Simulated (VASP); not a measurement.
# Cd4TeSe3 (Pmm2) in VASP: a series of runs

The runs below take Cd4TeSe3 through single point, with PBE.

Program: VASP 6.6.1. These are calculated values, not measurements. Logs are shortened: lines on timing, memory, paths and dates and some standing lists are left out, and cuts for length are marked.

### 1 The structure

Symmetry: Pmm2, No. 25, orthorhombic system. Conventional cell: a = 4.469 Å, b = 8.961 Å, c = 6.268 Å, α = 90.00°, β = 90.00°, γ = 90.00°. Cd (site symmetry m) is surrounded by 3 Se at 2.69 to 2.70 Å and 1 Te at 2.84 Å. Cd (site symmetry mm2) is surrounded by 4 Se at 2.70 to 2.71 Å. Cd (site symmetry mm2) is surrounded by 2 Se at 2.71 Å and 2 Te at 2.82 Å. Te (site symmetry mm2) is surrounded by 4 Cd at 2.82 to 2.84 Å. Se (site symmetry m) has 4 Cd at 2.70 to 2.71 Å as nearest neighbours. Se (site symmetry mm2) has 4 Cd at 2.69 to 2.71 Å as nearest neighbours.

The cell comes from a database or a generator and needn't be the stable form of this composition.

### 2 Single point, PBE

File INCAR:

```
ALGO = Fast
EDIFF = 1E-6
ENCUT = 520
GGA = PE
ISIF = 2
ISMEAR = 0
LASPH = True
LCHARG = False
LREAL = False
LWAVE = False
NBANDS = 46
NELM = 100
PREC = Accurate
SIGMA = 0.1
```

File KPOINTS:

```
k-points
0
Gamma
  4 2 4
```

File POSCAR:

```
Cd4TeSe3
1.0
    4.4693518491      0.0000000000      0.0000000000
    0.0000000000      8.9614598086      0.0000000000
    0.0000000000      0.0000000000      6.2681140000
Cd Te Se
4 1 3
Direct
    0.0000000000      0.2383150000      0.0082310000
    0.5000000000      0.0000000000      0.5044590000
    0.0000000000      0.7616850000      0.0082310000
    0.5000000000      0.5000000000      0.4779170000
    0.0000000000      0.5000000000      0.7528990000
    0.5000000000      0.2431770000      0.2500860000
    0.0000000000      0.0000000000      0.7480910000
    0.5000000000      0.7568230000      0.2500860000
```

Potentials or basis: VASP PAW PBE potentials, release 64 (Cd, Te, Se).

Run with:

```console
> cat potpaw_PBE.64/Cd/POTCAR potpaw_PBE.64/Te/POTCAR potpaw_PBE.64/Se/POTCAR > POTCAR
> mpirun -np 1 vasp_std > vasp.out
```

OUTCAR:

```text
EDIFF = 1E-6
   ENCUT = 520
   GGA = PE
   ISIF = 2
   ISMEAR = 0
   LASPH = True
   LREAL = False
   NELM = 100
   PREC = Accurate

 ion  position               nearest neighbor table
   1  0.000  0.238  0.008-   7 2.69   6 2.70   6 2.70   5 2.84
   2  0.500  0.000  0.504-   6 2.70   8 2.70   7 2.71   7 2.71
   3  0.000  0.762  0.008-   7 2.69   8 2.70   8 2.70   5 2.84
   4  0.500  0.500  0.478-   6 2.71   8 2.71   5 2.82   5 2.82
   5  0.000  0.500  0.753-   4 2.82   4 2.82   1 2.84   3 2.84
   6  0.500  0.243  0.250-   2 2.70   1 2.70   1 2.70   4 2.71
   7  0.000  0.000  0.748-   1 2.69   3 2.69   2 2.71   2 2.71
   8  0.500  0.757  0.250-   2 2.70   3 2.70   3 2.70   4 2.71

  LATTYP: Found a simple orthorhombic cell.
 ALAT       =     4.4693518491
 B/A-ratio  =     1.4024659977
 C/A-ratio  =     2.0050915907

  Lattice vectors:

 A1 = (  -4.4693518491,   0.0000000000,   0.0000000000)
 A2 = (   0.0000000000,   0.0000000000,   6.2681140000)
 A3 = (   0.0000000000,   8.9614598086,   0.0000000000)

Analysis of symmetry for initial positions (statically):
=====================================================================
 Subroutine PRICEL returns:
 Original cell was already a primitive cell.

 Routine SETGRP: Setting up the symmetry group for a
 simple orthorhombic supercell.

 Subroutine GETGRP returns: Found  4 space group operations
 (whereof  4 operations were pure point group operations)
 out of a pool of  8 trial point group operations.

The static configuration has the point symmetry C_2v.

Analysis of symmetry for dynamics (positions and initial velocities):
=====================================================================
 Subroutine PRICEL returns:
 Original cell was already a primitive cell.

 Routine SETGRP: Setting up the symmetry group for a
 simple orthorhombic supercell.

 Subroutine GETGRP returns: Found  4 space group operations
 (whereof  4 operations were pure point group operations)
 out of a pool of  8 trial point group operations.

The dynamic configuration has the point symmetry C_2v.

 Subroutine INISYM returns: Found  4 space group operations
 (whereof  4 operations are pure point group operations),
 and found     1 'primitive' translations

----------------------------------------------------------------------------------------

                                     Primitive cell

  volume of cell :     251.0500

  direct lattice vectors                    reciprocal lattice vectors
     4.469351849  0.000000000  0.000000000     0.223746090  0.000000000  0.000000000
     0.000000000  8.961459809  0.000000000     0.000000000  0.111588962  0.000000000
     0.000000000  0.000000000  6.268114000     0.000000000  0.000000000  0.159537622

  length of vectors
     4.469351849  8.961459809  6.268114000     0.223746090  0.111588962  0.159537622

  position of ions in fractional coordinates (direct lattice)
     0.000000000  0.238315000  0.008231000
     0.500000000  0.000000000  0.504459000
     0.000000000  0.761685000  0.008231000
     0.500000000  0.500000000  0.477917000
     0.000000000  0.500000000  0.752899000
     0.500000000  0.243177000  0.250086000
     0.000000000  0.000000000  0.748091000
     0.500000000  0.756823000  0.250086000

  ion indices of the primitive-cell ions
   primitive index   ion index
                 1           1
                 2           2
                 3           3
                 4           4
                 5           5
                 6           6
                 7           7
                 8           8

----------------------------------------------------------------------------------------

 KPOINTS: k-points

Automatic generation of k-mesh.
 Grid dimensions read from file:
 generate k-points for:    4    2    4

 Generating k-lattice:

  Cartesian coordinates                     Fractional coordinates (reciprocal lattice)
     0.055936522  0.000000000  0.000000000     0.250000000  0.000000000  0.000000000
     0.000000000  0.055794481  0.000000000     0.000000000  0.500000000  0.000000000
     0.000000000  0.000000000  0.039884405     0.000000000  0.000000000  0.250000000

  Length of vectors
     0.055936522  0.055794481  0.039884405

  Shift w.r.t. Gamma in fractional coordinates (k-lattice)
     0.000000000  0.000000000  0.000000000

 Subroutine IBZKPT returns following result:
 ===========================================

 Found     18 irreducible k-points:

 Following reciprocal coordinates:
            Coordinates               Weight
  0.000000  0.000000  0.000000      1.000000
  0.250000  0.000000  0.000000      2.000000
  0.500000  0.000000  0.000000      1.000000
  0.000000  0.500000  0.000000      1.000000
  0.250000  0.500000  0.000000      2.000000
  0.500000  0.500000  0.000000      1.000000
[... 10 lines left out ...]
  0.250000  0.500000  0.500000      2.000000
  0.500000  0.500000  0.500000      1.000000
   k-points           NKPTS =     18   k-points in BZ     NKDIM =     18   number of bands    NBANDS=     46
   number of dos      NEDOS =    301   number of ions     NIONS =      8
   total plane-waves  NPLWV = 120960
   dimension x,y,z NGX =    36 NGY =   70 NGZ =   48
   dimension x,y,z NGXF=    72 NGYF=  140 NGZF=   96
   ions per type =               4   1   3
   NGX,Y,Z   is equivalent  to a cutoff of  13.39, 12.99, 12.73 a.u.
   NGXF,Y,Z  is equivalent  to a cutoff of  26.78, 25.97, 25.46 a.u.
 SYSTEM =  unknown system
   PREC   = accura    normal or accurate (medium, high low for compatibility)
   ISTART =      0    job   : 0-new  1-cont  2-samecut
   ICHARG =      2    charge: 1-file 2-atom 10-const
   ISPIN  =      1    spin polarized calculation?
   LNONCOLLINEAR =      F non collinear calculations
   LSORBIT =      F    spin-orbit coupling
   LASPH  =      T    aspherical Exc in radial PAW
   ENCUT  =  520.0 eV  38.22 Ry    6.18 a.u.   8.31 16.66 11.65*2*pi/ulx,y,z
   NELM   =    100;   NELMIN=  2; NELMDL= -5     # of ELM steps
   EDIFF  = 0.1E-05   stopping-criterion for ELM
   LREAL  =      F    real-space projection
   EDIFFG = 0.1E-04   stopping-criterion for IOM
   NSW    =      0    number of steps for IOM
   IBRION =     -1    ionic relax: 0-MD 1-quasi-New 2-CG
   NFREE  =      0    steps in history (QN), initial steepest desc. (CG)
   ISIF   =      2    stress and relaxation
   ISYM   =      2    0-nonsym 1-usesym 2-fastsym
   POTIM  = 0.5000    time-step for ionic-motion
   TEBEG  =    0.0;   TEEND  =   0.0 temperature during run
   PSTRESS=    0.0 pullay stress
   NELECT =      72.0000    total number of electrons
   NUPDOWN=      -1.0000    fix difference up-down
   EMIN   =  10.00;   EMAX   =-10.00  energy-range for DOS
   EFERMI =   0.00;   METHOD = LEGACY
   ISMEAR =     0;   SIGMA  =   0.10  broadening in eV -4-tet -1-fermi 0-gaus
   EFERMI_NEDOS =   21; number of points for ismear=-14 and -15
   IALGO  =     68    algorithm
   IMIX   =      4    mixing-type and parameters
     AMIX     =   0.40;   BMIX     =  1.00
     AMIX_MAG =   1.60;   BMIX_MAG =  1.00
  volume/ion in A,a.u.               =      31.38       211.77
  Fermi-wavevector in a.u.,A,eV,Ry     =   1.079607  2.040161 15.858281  1.165551
  Thomas-Fermi vector in A             =   2.215576
   LORBIT       =      0    0 simple, 1 ext, 2 COOP (PROOUT), +10 PAW based schemes
   GGA     = PE    functional components
   LHFCALC =     F    Hartree Fock is set to
   AEXX    =    0.0000 exact exchange contribution
   IVDW    =     0    specifies the selected vdW correction
   LEPSILON=     F    determine dielectric tensor
   LRPA    =     F    only Hartree local field effects (RPA)
 non-spin polarized calculation
 RMM-DIIS sequential band-by-band and
 Gauss-broadening in eV      SIGMA  =   0.10
  energy-cutoff  :      520.00
  volume of cell :      251.05
 maximum number of plane-waves:      6794
 NGX is ok and might be reduce to    36
   NGX = 17   NGY = 33   NGZ = 23

 number of electron      72.0000011 magnetization

 Free energy of the ion-electron system (eV)
  ---------------------------------------------------
  ext. energy  EPLUGINS =         0.00000000
  ---------------------------------------------------
  free energy    TOTEN  =       -21.17854406 eV

  energy without entropy =      -21.17830577  energy(sigma->0) =      -21.17842492

 E-fermi :   1.1817     XC(G=0):  -8.5391

 val. band max:        1.0089623233   @ k =   0.0000   0.0000   0.0000
 cond. band min:       1.3469181111   @ k =   0.0000   0.0000   0.0000
 fundamental gap:      0.3379557878
 Fermi energy:         1.1817319035

 k-point     1 :       0.0000    0.0000    0.0000
  band No.  band energies     occupation
      1     -11.3715      2.00000
      2     -11.1344      2.00000
      3     -11.0717      2.00000
      4      -9.4835      2.00000
      5      -6.9774      2.00000
      6      -6.9764      2.00000
[... 38 lines left out ...]
     45       6.6036      0.00000
     46       6.7609      0.00000

 k-point     2 :       0.2500    0.0000    0.0000
  band No.  band energies     occupation
      1     -11.2770      2.00000
      2     -11.0866      2.00000
      3     -11.0636      2.00000
      4      -9.4177      2.00000
      5      -6.9495      2.00000
      6      -6.9321      2.00000
[... 38 lines left out ...]
     45       6.7697      0.00000
     46       7.0153      0.00000

 k-point     3 :       0.5000    0.0000    0.0000
  band No.  band energies     occupation
      1     -11.1363      2.00000
      2     -11.1001      2.00000
      3     -11.0383      2.00000
      4      -9.3508      2.00000
      5      -6.8936      2.00000
      6      -6.8878      2.00000
[... 724 lines left out ...]
     45       6.7701      0.00000
     46       6.8702      0.00000

 k-point    18 :       0.5000    0.5000    0.5000
  band No.  band energies     occupation
      1     -11.0973      2.00000
      2     -11.0907      2.00000
      3     -11.0821      2.00000
      4      -9.3530      2.00000
      5      -6.8917      2.00000
      6      -6.8786      2.00000
[... 38 lines left out ...]
     45       7.2997      0.00000
     46       7.3211      0.00000

------------------------ aborting loop because EDIFF is reached ----------------------------------------

  FORCE on cell =-STRESS in cart. coord.  units (eV):
  Direction    XX          YY          ZZ          XY          YZ          ZX
  --------------------------------------------------------------------------------------
  -------------------------------------------------------------------------------------
  Total        0.2969572      0.0910156      0.0996707      0.0000000      0.0000000      0.0000000
  in kB        1.8951528      0.5808530      0.6360890      0.0000000      0.0000000      0.0000000
  external PRESSURE =       1.0373649 kB  Pullay stress =       0.0000000 kB

 VOLUME and BASIS-vectors are now :
 -----------------------------------------------------------------------------
  energy-cutoff  :      520.00
  volume of cell :      251.05
      direct lattice vectors                 reciprocal lattice vectors
     4.469351849  0.000000000  0.000000000     0.223746090  0.000000000  0.000000000
     0.000000000  8.961459809  0.000000000     0.000000000  0.111588962  0.000000000
     0.000000000  0.000000000  6.268114000     0.000000000  0.000000000  0.159537622

 POSITION                                       TOTAL-FORCE (eV/Angst)
 -----------------------------------------------------------------------------------
      0.00000      2.13565      0.05159        -0.000000     -0.023716     -0.003201
      2.23468      0.00000      3.16201         0.000000      0.000000      0.044576
      0.00000      6.82581      0.05159        -0.000000      0.023716     -0.003201
      2.23468      4.48073      2.99564         0.000000      0.000000     -0.061399
      0.00000      4.48073      4.71926         0.000000      0.000000     -0.010162
      2.23468      2.17922      1.56757         0.000000      0.018864      0.013480
      0.00000      0.00000      4.68912         0.000000      0.000000      0.006426
      2.23468      6.78224      1.56757         0.000000     -0.018864      0.013480
 -----------------------------------------------------------------------------------
    total drift:                                0.000000      0.000000      0.000308

  FREE ENERGIE OF THE ION-ELECTRON SYSTEM (eV)
  ---------------------------------------------------
  free  energy   TOTEN  =       -21.1785440583 eV

  energy  without entropy=      -21.1783057748  energy(sigma->0) =      -21.17842492
```

Wall time 1.7 min (1 thread of Intel Xeon 6975P-C (Granite Rapids), shared host); peak memory 0.45 GiB.

Results:

```
Free energy            : -21.1785 eV
Pressure               : 0.1 GPa
Largest force          : 0.061 eV/Å
Band gap on the k mesh : 0.34 eV, direct
```

Forces in eV/Å, atoms in the order of the input:
```
Cd   0.000 -0.024 -0.003
Cd   0.000  0.000  0.045
Cd   0.000  0.024 -0.003
Cd   0.000  0.000 -0.061
Te   0.000  0.000 -0.010
Se   0.000  0.019  0.013
Se   0.000  0.000  0.006
Se   0.000 -0.019  0.013
```

Levels at points of the mesh, in eV from the valence-band top:
```tsv
k point	band 34	band 35	band 36	band 37	band 38	band 39
(0.00, 0.00, 0.00)	-0.13	-0.13	0.00	0.34	2.84	3.18
(0.50, 0.00, 0.00)	-1.60	-1.03	-0.65	2.90	3.01	3.09
(0.00, 0.50, 0.00)	-0.67	-0.47	-0.03	1.95	2.10	3.21
(0.50, 0.50, 0.00)	-1.55	-1.47	-1.34	3.54	3.60	3.63
(0.00, 0.00, 0.50)	-0.77	-0.71	-0.38	1.86	2.16	2.93
(0.50, 0.00, 0.50)	-0.81	-0.76	-0.63	1.81	2.19	4.41
(0.00, 0.50, 0.50)	-0.94	-0.91	-0.41	2.42	2.51	2.67
(0.50, 0.50, 0.50)	-1.30	-1.18	-1.06	3.12	3.33	3.57
```

Caveat: spin-orbit coupling is left out, which moves the levels of the heavy elements. As with any semilocal functional, this PBE gap is likely too small.

[end of part 1 of 2]
